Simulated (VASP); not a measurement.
# SiC (P6_3mc) in VASP: single point with HSE06

Aim: the single point of SiC with HSE06.

Everything below comes from runs of VASP 6.6.1. Logs are shortened: lines on timing, memory, paths and dates and some standing lists are left out, and cuts for length are marked.

### Step 1. The cell of the first run

Symmetry: P6_3mc, No. 186, hexagonal system. The conventional cell has a = 3.076 Å, b = 3.076 Å, c = 5.048 Å, α = 90.00°, β = 90.00°, γ = 120.00°. Si (site symmetry 3m) has 4 C at 1.87 to 1.94 Å within 2.5 Å. C (site symmetry 3m) has 4 Si at 1.87 to 1.94 Å within 2.5 Å.

### Step 2. Single point, HSE06

POSCAR

```
SiC
1.0
    3.0760000000      0.0000000000      0.0000000000
   -1.5380000000      2.6638941420      0.0000000000
    0.0000000000      0.0000000000      5.0480000000
Si C
2 2
Direct
    0.6666666667      0.3333333333      0.5000000000
    0.3333333333      0.6666666667      0.0000000000
    0.6666666667      0.3333333333      0.8850000000
    0.3333333333      0.6666666667      0.3850000000
```

INCAR.step1

```
PREC = Accurate
ENCUT = 520
EDIFF = 1E-5
ISMEAR = 0
SIGMA = 0.01
LREAL = F
LASPH = T
NELM = 60
ALGO = Normal
ISIF = 2
LWAVE = T
LCHARG = F
NBANDS = 16
GGA = PE
LUSENCCL = F
```

INCAR.step2

```
PREC = Accurate
ENCUT = 520
EDIFF = 1E-6
ISMEAR = 0
SIGMA = 0.01
LREAL = F
LASPH = T
NELM = 60
ALGO = Normal
ISIF = 2
LWAVE = F
LCHARG = F
GGA = PE
LHFCALC = T
HFSCREEN = 0.2079
PRECFOCK = Normal
NBANDS = 16
ISTART = 1
LUSENCCL = F
```

KPOINTS

```
regular mesh
0
Gamma
  6 6 3
```

Potentials or basis: VASP PAW PBE potentials, release 64 (Si, C).

On the command line:

```sh
$ cat potpaw_PBE.64/Si/POTCAR potpaw_PBE.64/C/POTCAR > POTCAR
$ cp INCAR.step1 INCAR
$ mpirun -np 1 vasp_std > vasp.out
$ cp INCAR.step2 INCAR
$ mpirun -np 1 vasp_std > vasp.out
```

OUTCAR:

```text
PREC = Accurate
   ENCUT = 520
   EDIFF = 1E-6
   ISMEAR = 0
   LREAL = F
   LASPH = T
   NELM = 60
   ISIF = 2
   GGA = PE
   LHFCALC = T
   HFSCREEN = 0.2079
   PRECFOCK = Normal
   ISTART = 1

 ion  position               nearest neighbor table
   1  0.667  0.333  0.500-   4 1.87   4 1.87   4 1.87   3 1.94   2 3.09   2 3.09   2 3.09   2 3.09
                             2 3.09   2 3.09
   2  0.333  0.667  0.000-   3 1.87   3 1.87   3 1.87   4 1.94   1 3.09   1 3.09   1 3.09   1 3.09
                             1 3.09   1 3.09
   3  0.667  0.333  0.885-   2 1.87   2 1.87   2 1.87   1 1.94
   4  0.333  0.667  0.385-   1 1.87   1 1.87   1 1.87   2 1.94

  LATTYP: Found a hexagonal cell.
 ALAT       =     3.0760000000
 C/A-ratio  =     1.6410923277

  Lattice vectors:

 A1 = (   3.0760000000,   0.0000000000,   0.0000000000)
 A2 = (  -1.5380000000,   2.6638941420,   0.0000000000)
 A3 = (   0.0000000000,   0.0000000000,   5.0480000000)

Analysis of symmetry for initial positions (statically):
=====================================================================
 Subroutine PRICEL returns:
 Original cell was already a primitive cell.

 Routine SETGRP: Setting up the symmetry group for a
 hexagonal supercell.

 Subroutine GETGRP returns: Found 12 space group operations
 (whereof  6 operations were pure point group operations)
 out of a pool of 24 trial point group operations.

The static configuration has the point symmetry C_3v.
 The point group associated with its full space group is C_6v.

Analysis of symmetry for dynamics (positions and initial velocities):
=====================================================================
 Subroutine PRICEL returns:
 Original cell was already a primitive cell.

 Routine SETGRP: Setting up the symmetry group for a
 hexagonal supercell.

 Subroutine GETGRP returns: Found 12 space group operations
 (whereof  6 operations were pure point group operations)
 out of a pool of 24 trial point group operations.

The dynamic configuration has the point symmetry C_3v.
 The point group associated with its full space group is C_6v.

 Subroutine INISYM returns: Found 12 space group operations
 (whereof  6 operations are pure point group operations),
 and found     1 'primitive' translations

----------------------------------------------------------------------------------------

                                     Primitive cell

  volume of cell :      41.3640

  direct lattice vectors                    reciprocal lattice vectors
     3.076000000  0.000000000  0.000000000     0.325097529  0.187695146 -0.000000000
    -1.538000000  2.663894142  0.000000000     0.000000000  0.375390292  0.000000000
     0.000000000  0.000000000  5.048000000     0.000000000 -0.000000000  0.198098257

  length of vectors
     3.076000000  3.076000000  5.048000000     0.375390292  0.375390292  0.198098257

  position of ions in fractional coordinates (direct lattice)
     0.666666667  0.333333333  0.500000000
     0.333333333  0.666666667  0.000000000
     0.666666667  0.333333333  0.885000000
     0.333333333  0.666666667  0.385000000

  ion indices of the primitive-cell ions
   primitive index   ion index
                 1           1
                 2           2
                 3           3
                 4           4

----------------------------------------------------------------------------------------

 KPOINTS: regular mesh

Automatic generation of k-mesh.
 Grid dimensions read from file:
 generate k-points for:    6    6    3

 Generating k-lattice:

  Cartesian coordinates                     Fractional coordinates (reciprocal lattice)
     0.054182922  0.031282524 -0.000000000     0.166666667  0.000000000  0.000000000
     0.000000000  0.062565049  0.000000000     0.000000000  0.166666667  0.000000000
     0.000000000 -0.000000000  0.066032752     0.000000000  0.000000000  0.333333333

  Length of vectors
     0.062565049  0.062565049  0.066032752

  Shift w.r.t. Gamma in fractional coordinates (k-lattice)
     0.000000000  0.000000000  0.000000000

 Subroutine IBZKPT returns following result:
 ===========================================

 Found     14 irreducible k-points:

 Following reciprocal coordinates:
            Coordinates               Weight
  0.000000  0.000000  0.000000      1.000000
  0.166667  0.000000  0.000000      6.000000
  0.333333  0.000000  0.000000      6.000000
  0.500000  0.000000  0.000000      3.000000
  0.166667  0.166667  0.000000      6.000000
  0.333333  0.166667  0.000000     12.000000
  0.333333  0.333333  0.000000      2.000000
  0.000000  0.000000  0.333333      2.000000
  0.166667  0.000000  0.333333     12.000000
  0.333333  0.000000  0.333333     12.000000
  0.500000  0.000000  0.333333      6.000000
  0.166667  0.166667  0.333333     12.000000
  0.333333  0.166667  0.333333     24.000000
  0.333333  0.333333  0.333333      4.000000
   k-points           NKPTS =     14   k-points in BZ     NKDIM =    108   number of bands    NBANDS=     16
   number of dos      NEDOS =    301   number of ions     NIONS =      4
   total plane-waves  NPLWV =  23040
   dimension x,y,z NGX =    24 NGY =   24 NGZ =   40
   dimension x,y,z NGXF=    48 NGYF=   48 NGZF=   80
   ions per type =               2   2
   NGX,Y,Z   is equivalent  to a cutoff of  12.97, 12.97, 13.17 a.u.
   NGXF,Y,Z  is equivalent  to a cutoff of  25.94, 25.94, 26.35 a.u.
 SYSTEM =  unknown system
   PREC   = accura    normal or accurate (medium, high low for compatibility)
   ISTART =      1    job   : 0-new  1-cont  2-samecut
   ICHARG =      0    charge: 1-file 2-atom 10-const
   ISPIN  =      1    spin polarized calculation?
   LNONCOLLINEAR =      F non collinear calculations
   LSORBIT =      F    spin-orbit coupling
   LASPH  =      T    aspherical Exc in radial PAW
   ENCUT  =  520.0 eV  38.22 Ry    6.18 a.u.   5.72  5.72  9.39*2*pi/ulx,y,z
   NELM   =     60;   NELMIN=  2; NELMDL=  0     # of ELM steps
   EDIFF  = 0.1E-05   stopping-criterion for ELM
   LREAL  =      F    real-space projection
   EDIFFG = 0.1E-04   stopping-criterion for IOM
   NSW    =      0    number of steps for IOM
   IBRION =     -1    ionic relax: 0-MD 1-quasi-New 2-CG
   NFREE  =      0    steps in history (QN), initial steepest desc. (CG)
   ISIF   =      2    stress and relaxation
   ISYM   =      3    0-nonsym 1-usesym 2-fastsym
   POTIM  = 0.5000    time-step for ionic-motion
   TEBEG  =    0.0;   TEEND  =   0.0 temperature during run
   PSTRESS=    0.0 pullay stress
   NELECT =      16.0000    total number of electrons
   NUPDOWN=      -1.0000    fix difference up-down
   EMIN   =  10.00;   EMAX   =-10.00  energy-range for DOS
   EFERMI =   0.00;   METHOD = LEGACY
   ISMEAR =     0;   SIGMA  =   0.01  broadening in eV -4-tet -1-fermi 0-gaus
   EFERMI_NEDOS =   21; number of points for ismear=-14 and -15
   IALGO  =     38    algorithm
   IMIX   =      1    mixing-type and parameters
     AMIX     =   0.40;   BMIX     =  1.00
     AMIX_MAG =   1.60;   BMIX_MAG =  1.00
  volume/ion in A,a.u.               =      10.34        69.78
  Fermi-wavevector in a.u.,A,eV,Ry     =   1.192817  2.254098 19.358549  1.422813
  Thomas-Fermi vector in A             =   2.328847
   LORBIT       =      0    0 simple, 1 ext, 2 COOP (PROOUT), +10 PAW based schemes
   GGA     = PE    functional components
   LHFCALC =     T    Hartree Fock is set to
   PRECFOCK=normal    Normal, Fast or Accurate (Low or Medium for compatibility)
   ENCUT4O =  -1.0   cutoff for four orbital integrals eV
   NKREDX  =     1    reduce k-point grid by
   NKREDY  =     1    reduce k-point grid by
   NKREDZ  =     1    reduce k-point grid by
   AEXX    =    0.2500 exact exchange contribution
   HFSCREEN=    0.2079 screening length (either q_TF or 0.3 A-1)
   HFSCREENC=   0.2079 screening length for correlation (either q_TF or 0.3 A-1)
   ENCUTFOCK=  -1.0 apply spherical cutoff to Coloumb kernel
   IVDW    =     0    specifies the selected vdW correction
   LEPSILON=     F    determine dielectric tensor
   LRPA    =     F    only Hartree local field effects (RPA)
 non-spin polarized calculation
 Gauss-broadening in eV      SIGMA  =   0.01
  energy-cutoff  :      520.00
  volume of cell :       41.36
 maximum number of plane-waves:      1132
 NGX is ok and might be reduce to    24
  NGX = 18; NGY = 18; NGZ = 30

 number of electron      16.0000000 magnetization

 Free energy of the ion-electron system (eV)
  ---------------------------------------------------
  ext. energy  EPLUGINS =         0.00000000
  ---------------------------------------------------
  free energy    TOTEN  =       -34.78798740 eV

  energy without entropy =      -34.78798740  energy(sigma->0) =      -34.78798740

 E-fermi :   7.9246     XC(G=0):  -9.3488

 val. band max:        7.8440906144   @ k =   0.0000   0.0000   0.0000
 cond. band min:      11.0327055176   @ k =   0.3333   0.3333   0.0000
 fundamental gap:      3.1886149032
 Fermi energy:         7.9246192316

 k-point     1 :       0.0000    0.0000    0.0000
  band No.  band energies     occupation
      1      -9.5127      2.00000
      2      -5.7340      2.00000
      3      -1.7008      2.00000
      4       6.1049      2.00000
      5       6.1049      2.00000
      6       7.5256      2.00000
[... 8 lines left out ...]
     15      17.9131      0.00000
     16      20.8374      0.00000

 k-point     2 :       0.1667    0.0000    0.0000
  band No.  band energies     occupation
      1      -8.9914      2.00000
      2      -5.2933      2.00000
      3      -1.2134      2.00000
      4       3.7787      2.00000
      5       5.3682      2.00000
      6       5.8185      2.00000
[... 8 lines left out ...]
     15      18.4245      0.00000
     16      18.9686      0.00000
[... 197 lines left out ...]
      5       2.5606      2.00000
      6       3.8004      2.00000
[... 8 lines left out ...]
     15      20.8922      0.00000
     16      21.2759      0.00000

 k-point    14 :       0.3333    0.3333    0.3333
  band No.  band energies     occupation
      1      -4.4145      2.00000
      2      -4.4145      2.00000
      3      -0.5522      2.00000
      4      -0.5522      2.00000
      5       0.8103      2.00000
      6       2.2417      2.00000
[... 8 lines left out ...]
     15      20.7602      0.00000
     16      21.2918      0.00000

------------------------ aborting loop because EDIFF is reached ----------------------------------------

  FORCE on cell =-STRESS in cart. coord.  units (eV):
  Direction    XX          YY          ZZ          XY          YZ          ZX
  --------------------------------------------------------------------------------------
  -------------------------------------------------------------------------------------
  Total        0.0551998      0.0551998     -1.1721179     -0.0000000      0.0000000     -0.0000000
  in kB        2.1380858      2.1380858    -45.4003525     -0.0000000      0.0000000     -0.0000000
  external PRESSURE =     -13.7080603 kB  Pullay stress =       0.0000000 kB

 VOLUME and BASIS-vectors are now :
 -----------------------------------------------------------------------------
  energy-cutoff  :      520.00
  volume of cell :       41.36
      direct lattice vectors                 reciprocal lattice vectors
     3.076000000  0.000000000  0.000000000     0.325097529  0.187695146 -0.000000000
    -1.538000000  2.663894142  0.000000000     0.000000000  0.375390292  0.000000000
     0.000000000  0.000000000  5.048000000     0.000000000 -0.000000000  0.198098257

 POSITION                                       TOTAL-FORCE (eV/Angst)
 -----------------------------------------------------------------------------------
      1.53800      0.88796      2.52400        -0.000000      0.000000      0.771251
     -0.00000      1.77593      0.00000         0.000000      0.000000      0.771251
      1.53800      0.88796      4.46748         0.000000     -0.000000     -0.771251
     -0.00000      1.77593      1.94348        -0.000000     -0.000000     -0.771251
 -----------------------------------------------------------------------------------
    total drift:                                0.000000      0.000000     -0.000185

  FREE ENERGIE OF THE ION-ELECTRON SYSTEM (eV)
  ---------------------------------------------------
  free  energy   TOTEN  =       -34.7879873955 eV

  energy  without entropy=      -34.7879873955  energy(sigma->0) =      -34.78798740
```

It took 15 min on 1 × NVIDIA H100 80GB with 1 thread of AMD EPYC 7R13 (Zen 3), shared host; peak memory 1.3 GiB.

Results:

- Free energy: -34.7880 eV
- Pressure: -1.4 GPa
- Largest force: 0.771 eV/Å
- Band gap on the k mesh: 3.19 eV (least direct gap 5.18 eV)

Forces on the atoms (eV/Å):
```
Si   0.000  0.000  0.771
Si   0.000  0.000  0.771
C    0.000  0.000 -0.771
C    0.000  0.000 -0.771
```

Stress tensor (GPa, compression positive):
```
 0.21  0.00  0.00
 0.00  0.21  0.00
 0.00  0.00 -4.54
```

Levels at points of the mesh, in eV from the valence-band top:
| k point | band 6 | band 7 | band 8 | band 9 | band 10 | band 11 |
| --- | --- | --- | --- | --- | --- | --- |
| (0.00, 0.00, 0.00) | -0.32 | -0.32 | 0.00 | 5.76 | 7.26 | 7.70 |
| (0.50, 0.00, 0.00) | -3.91 | -3.50 | -1.66 | 3.52 | 5.21 | 7.95 |

Caveat: the PAW data sets were made with another functional, which shifts forces and pressure a little; an odd mesh through Γ misses points on the zone boundary, where band edges can lie.
